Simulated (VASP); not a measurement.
# HgIr2 (I4/mmm) in VASP: single point with PBEsol

Aim: the single point of HgIr2 with PBEsol.

Everything below comes from runs of VASP 6.6.1. Logs are shortened: lines on timing, memory, paths and dates and some standing lists are left out, and cuts for length are marked.

### Step 1. The cell of the first run

It takes space group I4/mmm (No. 139, tetragonal). The conventional cell has a = 2.967 Å, b = 2.967 Å, c = 10.468 Å, α = 90.00°, β = 90.00°, γ = 90.00°. Within 3.6 Å of Ir (site symmetry 4mm) lie 5 Hg at 2.72 to 3.50 Å and 9 Ir at 2.74 to 3.47 Å. Hg (site symmetry 4/mmm) has 10 Ir at 2.72 to 3.50 Å and 4 Hg at 2.97 Å within 3.6 Å.

### Step 2. Single point, PBEsol

Contents of INCAR:

```
SYSTEM = HgIr2
PREC = Accurate
ENCUT = 520
EDIFF = 1E-6
ISMEAR = 0
SIGMA = 0.1
LREAL = .False.
LASPH = .True.
NELM = 100
ALGO = Normal
ISIF = 2
LWAVE = .False.
LCHARG = .False.
GGA = PS
NBANDS = 22
```

Contents of KPOINTS:

```
regular mesh
0
Gamma
  8 8 8
  0 0 0
```

Contents of POSCAR:

```
HgIr2
1.0
   -1.4834605752      1.4834605752      5.2339587625
    1.4834605752     -1.4834605752      5.2339587625
    1.4834605752      1.4834605752     -5.2339587625
Ir Hg
2 1
Direct
    0.6655172097      0.6655172097      0.0000000000
    0.3344827903      0.3344827903      0.0000000000
    0.0000000000      0.0000000000      0.0000000000
```

Potentials or basis: VASP PAW PBE potentials, release 64 (Ir, Hg).

Command:

```bash
> cat potpaw_PBE.64/Ir/POTCAR potpaw_PBE.64/Hg/POTCAR > POTCAR
> mpirun -np 1 vasp_std > vasp.out
```

OUTCAR:

```text
SYSTEM = HgIr2
   PREC = Accurate
   ENCUT = 520
   EDIFF = 1E-6
   ISMEAR = 0
   LREAL = .False.
   LASPH = .True.
   NELM = 100
   ISIF = 2
   GGA = PS

 ion  position               nearest neighbor table
   1  0.666  0.666  0.000-   3 2.72   3 2.72   3 2.72   3 2.72   2 2.74   2 2.74   2 2.74   2 2.74
                             3 3.50
   2  0.334  0.334  0.000-   3 2.72   3 2.72   3 2.72   3 2.72   1 2.74   1 2.74   1 2.74   1 2.74
                             3 3.50
   3  0.000  0.000  0.000-   1 2.72   1 2.72   1 2.72   2 2.72   1 2.72   2 2.72   2 2.72   2 2.72
                             1 3.50   2 3.50

  LATTYP: Found a body centered tetragonal cell.
 ALAT       =     2.9669211504
 C/A-ratio  =     3.5282088719

  Lattice vectors:

 A1 = (  -1.4834605752,   1.4834605752,   5.2339587625)
 A2 = (   1.4834605752,  -1.4834605752,   5.2339587625)
 A3 = (   1.4834605752,   1.4834605752,  -5.2339587625)

Analysis of symmetry for initial positions (statically):
=====================================================================
 Subroutine PRICEL returns:
 Original cell was already a primitive cell.

 Routine SETGRP: Setting up the symmetry group for a
 body centered tetragonal supercell.

 Subroutine GETGRP returns: Found 16 space group operations
 (whereof 16 operations were pure point group operations)
 out of a pool of 16 trial point group operations.

The static configuration has the point symmetry D_4h.

Analysis of symmetry for dynamics (positions and initial velocities):
=====================================================================
 Subroutine PRICEL returns:
 Original cell was already a primitive cell.

 Routine SETGRP: Setting up the symmetry group for a
 body centered tetragonal supercell.

 Subroutine GETGRP returns: Found 16 space group operations
 (whereof 16 operations were pure point group operations)
 out of a pool of 16 trial point group operations.

The dynamic configuration has the point symmetry D_4h.

 Subroutine INISYM returns: Found 16 space group operations
 (whereof 16 operations are pure point group operations),
 and found     1 'primitive' translations

----------------------------------------------------------------------------------------

                                     Primitive cell

  volume of cell :      46.0726

  direct lattice vectors                    reciprocal lattice vectors
    -1.483460575  1.483460575  5.233958763     0.000000000  0.337049739  0.095529985
     1.483460575 -1.483460575  5.233958763     0.337049739  0.000000000  0.095529985
     1.483460575  1.483460575 -5.233958763     0.337049739  0.337049739  0.000000000

  length of vectors
     5.638761822  5.638761822  5.638761822     0.350326283  0.350326283  0.476660312

  position of ions in fractional coordinates (direct lattice)
     0.665517210  0.665517210  0.000000000
     0.334482790  0.334482790  0.000000000
     0.000000000  0.000000000  0.000000000

  ion indices of the primitive-cell ions
   primitive index   ion index
                 1           1
                 2           2
                 3           3

----------------------------------------------------------------------------------------

 KPOINTS: regular mesh

Automatic generation of k-mesh.
 Grid dimensions read from file:
 generate k-points for:    8    8    8

 Generating k-lattice:

  Cartesian coordinates                     Fractional coordinates (reciprocal lattice)
     0.000000000  0.042131217  0.011941248     0.125000000  0.000000000  0.000000000
     0.042131217  0.000000000  0.011941248     0.000000000  0.125000000  0.000000000
     0.042131217  0.042131217  0.000000000     0.000000000  0.000000000  0.125000000

  Length of vectors
     0.043790785  0.043790785  0.059582539

  Shift w.r.t. Gamma in fractional coordinates (k-lattice)
     0.000000000  0.000000000  0.000000000

 Subroutine IBZKPT returns following result:
 ===========================================

 Found     59 irreducible k-points:

 Following reciprocal coordinates:
            Coordinates               Weight
  0.000000  0.000000  0.000000      1.000000
  0.125000  0.000000 -0.000000      8.000000
  0.250000  0.000000 -0.000000      8.000000
  0.375000  0.000000 -0.000000      8.000000
  0.500000  0.000000 -0.000000      4.000000
  0.125000  0.125000 -0.000000      8.000000
[... 16 lines left out ...]
  0.250000  0.125000  0.125000     16.000000
  0.375000  0.125000  0.125000      8.000000
 [... further k-points ...]
   k-points           NKPTS =     59   k-points in BZ     NKDIM =     59   number of bands    NBANDS=     22
   number of dos      NEDOS =    301   number of ions     NIONS =      3
   total plane-waves  NPLWV =  74088
   dimension x,y,z NGX =    42 NGY =   42 NGZ =   42
   dimension x,y,z NGXF=    84 NGYF=   84 NGZF=   84
   ions per type =               2   1
   NGX,Y,Z   is equivalent  to a cutoff of  12.38, 12.38, 12.38 a.u.
   NGXF,Y,Z  is equivalent  to a cutoff of  24.77, 24.77, 24.77 a.u.
 SYSTEM =  HgIr2
   PREC   = accura    normal or accurate (medium, high low for compatibility)
   ISTART =      0    job   : 0-new  1-cont  2-samecut
   ICHARG =      2    charge: 1-file 2-atom 10-const
   ISPIN  =      1    spin polarized calculation?
   LNONCOLLINEAR =      F non collinear calculations
   LSORBIT =      F    spin-orbit coupling
   LASPH  =      T    aspherical Exc in radial PAW
   ENCUT  =  520.0 eV  38.22 Ry    6.18 a.u.  10.48 10.48 10.48*2*pi/ulx,y,z
   NELM   =    100;   NELMIN=  2; NELMDL= -5     # of ELM steps
   EDIFF  = 0.1E-05   stopping-criterion for ELM
   LREAL  =      F    real-space projection
   EDIFFG = 0.1E-04   stopping-criterion for IOM
   NSW    =      0    number of steps for IOM
   IBRION =     -1    ionic relax: 0-MD 1-quasi-New 2-CG
   NFREE  =      0    steps in history (QN), initial steepest desc. (CG)
   ISIF   =      2    stress and relaxation
   ISYM   =      2    0-nonsym 1-usesym 2-fastsym
   POTIM  = 0.5000    time-step for ionic-motion
   TEBEG  =    0.0;   TEEND  =   0.0 temperature during run
   PSTRESS=    0.0 pullay stress
   NELECT =      30.0000    total number of electrons
   NUPDOWN=      -1.0000    fix difference up-down
   EMIN   =  10.00;   EMAX   =-10.00  energy-range for DOS
   EFERMI =   0.00;   METHOD = LEGACY
   ISMEAR =     0;   SIGMA  =   0.10  broadening in eV -4-tet -1-fermi 0-gaus
   EFERMI_NEDOS =   21; number of points for ismear=-14 and -15
   IALGO  =     38    algorithm
   IMIX   =      4    mixing-type and parameters
     AMIX     =   0.40;   BMIX     =  1.00
     AMIX_MAG =   1.60;   BMIX_MAG =  1.00
  volume/ion in A,a.u.               =      15.36       103.64
  Fermi-wavevector in a.u.,A,eV,Ry     =   1.418952  2.681431 27.394321  2.013426
  Thomas-Fermi vector in A             =   2.540024
   LORBIT       =      0    0 simple, 1 ext, 2 COOP (PROOUT), +10 PAW based schemes
   GGA     = PS    functional components
   LHFCALC =     F    Hartree Fock is set to
   AEXX    =    0.0000 exact exchange contribution
   IVDW    =     0    specifies the selected vdW correction
   LEPSILON=     F    determine dielectric tensor
   LRPA    =     F    only Hartree local field effects (RPA)
 non-spin polarized calculation
 Gauss-broadening in eV      SIGMA  =   0.10
  energy-cutoff  :      520.00
  volume of cell :       46.07
 maximum number of plane-waves:      1272
 NGX is ok and might be reduce to    42
   NGX = 21   NGY = 21   NGZ = 21

 number of electron      30.0000000 magnetization

 Free energy of the ion-electron system (eV)
  ---------------------------------------------------
  ext. energy  EPLUGINS =         0.00000000
  ---------------------------------------------------
  free energy    TOTEN  =       -18.35931825 eV

  energy without entropy =      -18.34146905  energy(sigma->0) =      -18.35039365

 E-fermi :   7.9519     XC(G=0): -13.5788

 val. band max:        7.9432148363   @ k =  -0.3750   0.3750   0.2500
 cond. band min:       7.9810751224   @ k =  -0.2500  -0.3750   0.1250
 fundamental gap:      0.0378602861
 Fermi energy:         7.9518508935

 k-point     1 :       0.0000    0.0000    0.0000
  band No.  band energies     occupation
      1      -3.3495      2.00000
      2      -1.2910      2.00000
      3      -0.9669      2.00000
      4       0.4191      2.00000
      5       0.4191      2.00000
      6       1.0324      2.00000
[... 14 lines left out ...]
     21      20.6443      0.00000
     22      20.6443      0.00000

 k-point     2 :       0.1250    0.0000   -0.0000
  band No.  band energies     occupation
      1      -2.9702      2.00000
      2      -1.1774      2.00000
      3      -0.7777      2.00000
      4       0.1164      2.00000
      5       0.4341      2.00000
      6       0.8794      2.00000
[... 14 lines left out ...]
     21      19.6961      0.00000
     22      21.5226      0.00000

 k-point     3 :       0.2500    0.0000   -0.0000
  band No.  band energies     occupation
      1      -2.0213      2.00000
      2      -0.9399      2.00000
      3      -0.4416      2.00000
      4      -0.1771      2.00000
      5       0.4407      2.00000
      6       0.5209      2.00000
[... 14 lines left out ...]
     21      20.3103      0.00000
     22      22.4916      0.00000
[... 476 lines left out ...]
 k-point    23 :       0.2500    0.1250    0.1250
  band No.  band energies     occupation
      1      -0.8871      2.00000
      2      -0.7679      2.00000
      3      -0.3245      2.00000
      4      -0.0334      2.00000
      5       0.0205      2.00000
      6       1.4491      2.00000
[... 14 lines left out ...]
     21      17.1125      0.00000
     22      18.9669      0.00000

 k-point    24 :       0.3750    0.1250    0.1250
  band No.  band energies     occupation
      1      -0.9499      2.00000
      2      -0.9011      2.00000
      3      -0.3074      2.00000
      4       0.0038      2.00000
      5       0.0466      2.00000
      6       2.6832      2.00000
[... 14 lines left out ...]
     21      16.5780      0.00000
     22      18.7551      0.00000

 [... further k-points ...]

------------------------ aborting loop because EDIFF is reached ----------------------------------------

  FORCE on cell =-STRESS in cart. coord.  units (eV):
  Direction    XX          YY          ZZ          XY          YZ          ZX
  --------------------------------------------------------------------------------------
  -------------------------------------------------------------------------------------
  Total        0.8019864      0.8019864      5.0647389      0.0000000      0.0000000      0.0000000
  in kB       27.8891489     27.8891489    176.1267551      0.0000000      0.0000000      0.0000000
  external PRESSURE =      77.3016843 kB  Pullay stress =       0.0000000 kB

 VOLUME and BASIS-vectors are now :
 -----------------------------------------------------------------------------
  energy-cutoff  :      520.00
  volume of cell :       46.07
      direct lattice vectors                 reciprocal lattice vectors
    -1.483460575  1.483460575  5.233958763     0.000000000  0.337049739  0.095529985
     1.483460575 -1.483460575  5.233958763     0.337049739  0.000000000  0.095529985
     1.483460575  1.483460575 -5.233958763     0.337049739  0.337049739  0.000000000

 POSITION                                       TOTAL-FORCE (eV/Angst)
 -----------------------------------------------------------------------------------
      0.00000      0.00000      6.96658        -0.000000     -0.000000      2.554605
      0.00000      0.00000      3.50134         0.000000      0.000000     -2.554605
      0.00000      0.00000      0.00000        -0.000000     -0.000000      0.000000
 -----------------------------------------------------------------------------------
    total drift:                                0.000000     -0.000000      0.000000

  FREE ENERGIE OF THE ION-ELECTRON SYSTEM (eV)
  ---------------------------------------------------
  free  energy   TOTEN  =       -18.3593182531 eV

  energy  without entropy=      -18.3414690523  energy(sigma->0) =      -18.35039365
```

Run time: 2 min. Hardware: 1 thread of Intel Xeon Platinum 8488C (Sapphire Rapids), shared host; peak memory 0.28 GiB.

What came out:

| Property | Result |
| --- | --- |
| Free energy | -18.3593 eV |
| Pressure | 7.7 GPa |
| Largest force | 2.555 eV/Å |
| Band gap on the k mesh | zero (bands 15 and 16 overlap by 1.29 eV) |

Forces on the atoms (eV/Å):
```
Ir   0.000  0.000  2.555
Ir   0.000  0.000 -2.555
Hg   0.000  0.000  0.000
```

Caveat: the stress differs along the axes, from 3 to 18 GPa; the PAW data sets were made with another functional, which shifts forces and pressure a little; spin-orbit coupling is left out, which moves the levels of the heavy elements.

The gap in the log of VASP goes by the Fermi energy; the results here count the filled bands.